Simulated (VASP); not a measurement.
Wanted: the native input for a VASP 6.6.1 run.

| Item | Value |
| --- | --- |
| Task | single point |
| Functional | PBE |
| Dispersion | D3(BJ) |
| Potentials or basis | VASP PAW PBE potentials, release 64 (Li_sv, H, Br, O) |
| Cutoff | 520 eV |
| k mesh | 1 × 1 × 1 |
| Occupations | fermi-dirac, width 0.05 eV |
| Spin | no spin polarisation |
| Dipole correction | no |
| Further INCAR settings | LREAL = Auto; ALGO = Fast; EDIFF = 1e-06; NBANDS = 98 |

The structure of LiH2BrO lies in POSCAR:

```
LiH2BrO
1.0
   -8.2908840000      0.0000000000      0.0000000000
    0.0000000000     -8.3651300000      0.0000000000
    0.0000000000      0.0000000000      8.2073910000
Li H Br O
8 16 8 8
Direct
    0.5356606123      0.5294000213     -0.0076760081
    0.4994039236      0.5244867683      0.6007755692
   -0.0127851264      0.6169778593      0.2579869778
   -0.0332413287      0.3172216092      0.7452185475
    0.0594628993     -0.0029766423     -0.0274021306
    0.0594990836     -0.0023311054      0.4506425976
    0.4893084983      0.1229030511      0.2068623269
    0.4985596228      0.8933871918      0.7815394685
    0.0956834036      0.7377291208      1.0165227903
    0.0573883316      0.2494402358      0.0920877292
    0.1122558222      0.2778916765      0.5309117112
    0.2169973672      0.7587688416      0.4459760721
    1.1175889085      0.6953866826      0.5740557505
    0.8732241339      0.2690215215      0.0561567007
    0.9270543406      0.7184466948      0.9380569294
    1.0284669283      0.3555593278      0.3926582759
    0.5573470814      0.1970800215      0.9064390864
    0.5866684421      0.7505083603      0.0713137707
    0.5786958303      0.7530426903      0.6319791515
    0.5524501368      0.2292970940      0.5593373095
    0.4117172548      0.2725839288      0.6192101729
    0.4315342007      0.7710459969      0.0701928299
    0.3870877943      0.2214191531      0.9357175746
    0.5874765586      0.8062397118      0.4816877860
    0.2523856322      0.4612600163      0.2438046390
    0.2321706588      0.5269852351      0.7308412625
    0.7492084077      0.4498435768      0.2161344573
    0.7639354259      0.5197528311      0.7354224991
    0.7789398573      0.9331953000      0.2904455265
    0.7408136454      0.1012656109      0.7836229564
    0.2464755266      1.0024470630      0.2334115677
    0.2431586306     -0.0060369654      0.7706955840
   -0.0170186919      0.7572267257      0.0330921239
    0.1104827905      0.7807051415      0.4950537875
    0.0041250125      0.2709342234      0.4750961664
   -0.0285253056      0.2153702333      0.9962118291
    0.4844597995      0.2495000078     -0.0233082596
    0.4575266039      0.2793740205      0.5111734046
    0.5018403345      0.7825461170      0.5567177194
    0.5037581035      0.7624388384      0.9850998935
```

The cell comes from a database or a generator and needn't be the stable form of this composition.

These files were run (other wordings do the same):

INCAR

```
SYSTEM = LiH2BrO
  ALGO = Fast
  EDIFF = 1E-6
  ENCUT = 520
  GGA = PE
  ISIF = 2
  ISMEAR = -1
  IVDW = 12
  LASPH = .TRUE.
  LCHARG = .TRUE.
  LELF = .TRUE.
  LREAL = Auto
  LVHAR = .TRUE.
  LWAVE = .FALSE.
  NBANDS = 98
  NELM = 60
  PREC = Accurate
  SIGMA = 0.05
```

KPOINTS

```
k-points
0
G
  1 1 1
  0 0 0
```

Potentials or basis: VASP PAW PBE potentials, release 64 (Li_sv, H, Br, O).

The run is started by

```bash
$ cat potpaw_PBE.64/Li_sv/POTCAR potpaw_PBE.64/H/POTCAR potpaw_PBE.64/Br/POTCAR potpaw_PBE.64/O/POTCAR > POTCAR
$ mpirun -np 1 vasp_gam > vasp.out
```

Results of the run:

```yaml
Largest_force: 4.698 eV/Å
Band_gap_on_the_k_mesh: 3.54 eV, direct
Dispersion_energy_per_atom: -0.107 eV
```

Caveat: the k mesh is coarse (spacing up to 0.77 Å⁻¹), so the values aren't converged; an odd mesh through Γ misses points on the zone boundary, where band edges often lie; forces of over 1 eV/Å show positions far from the minimum, so gaps and moduli don't describe the material at rest.

It took 2.6 min on 1 thread of Intel(R) Xeon(R) Platinum 8488C (Sapphire Rapids), with other jobs on the host, peak memory 0.57 GiB.
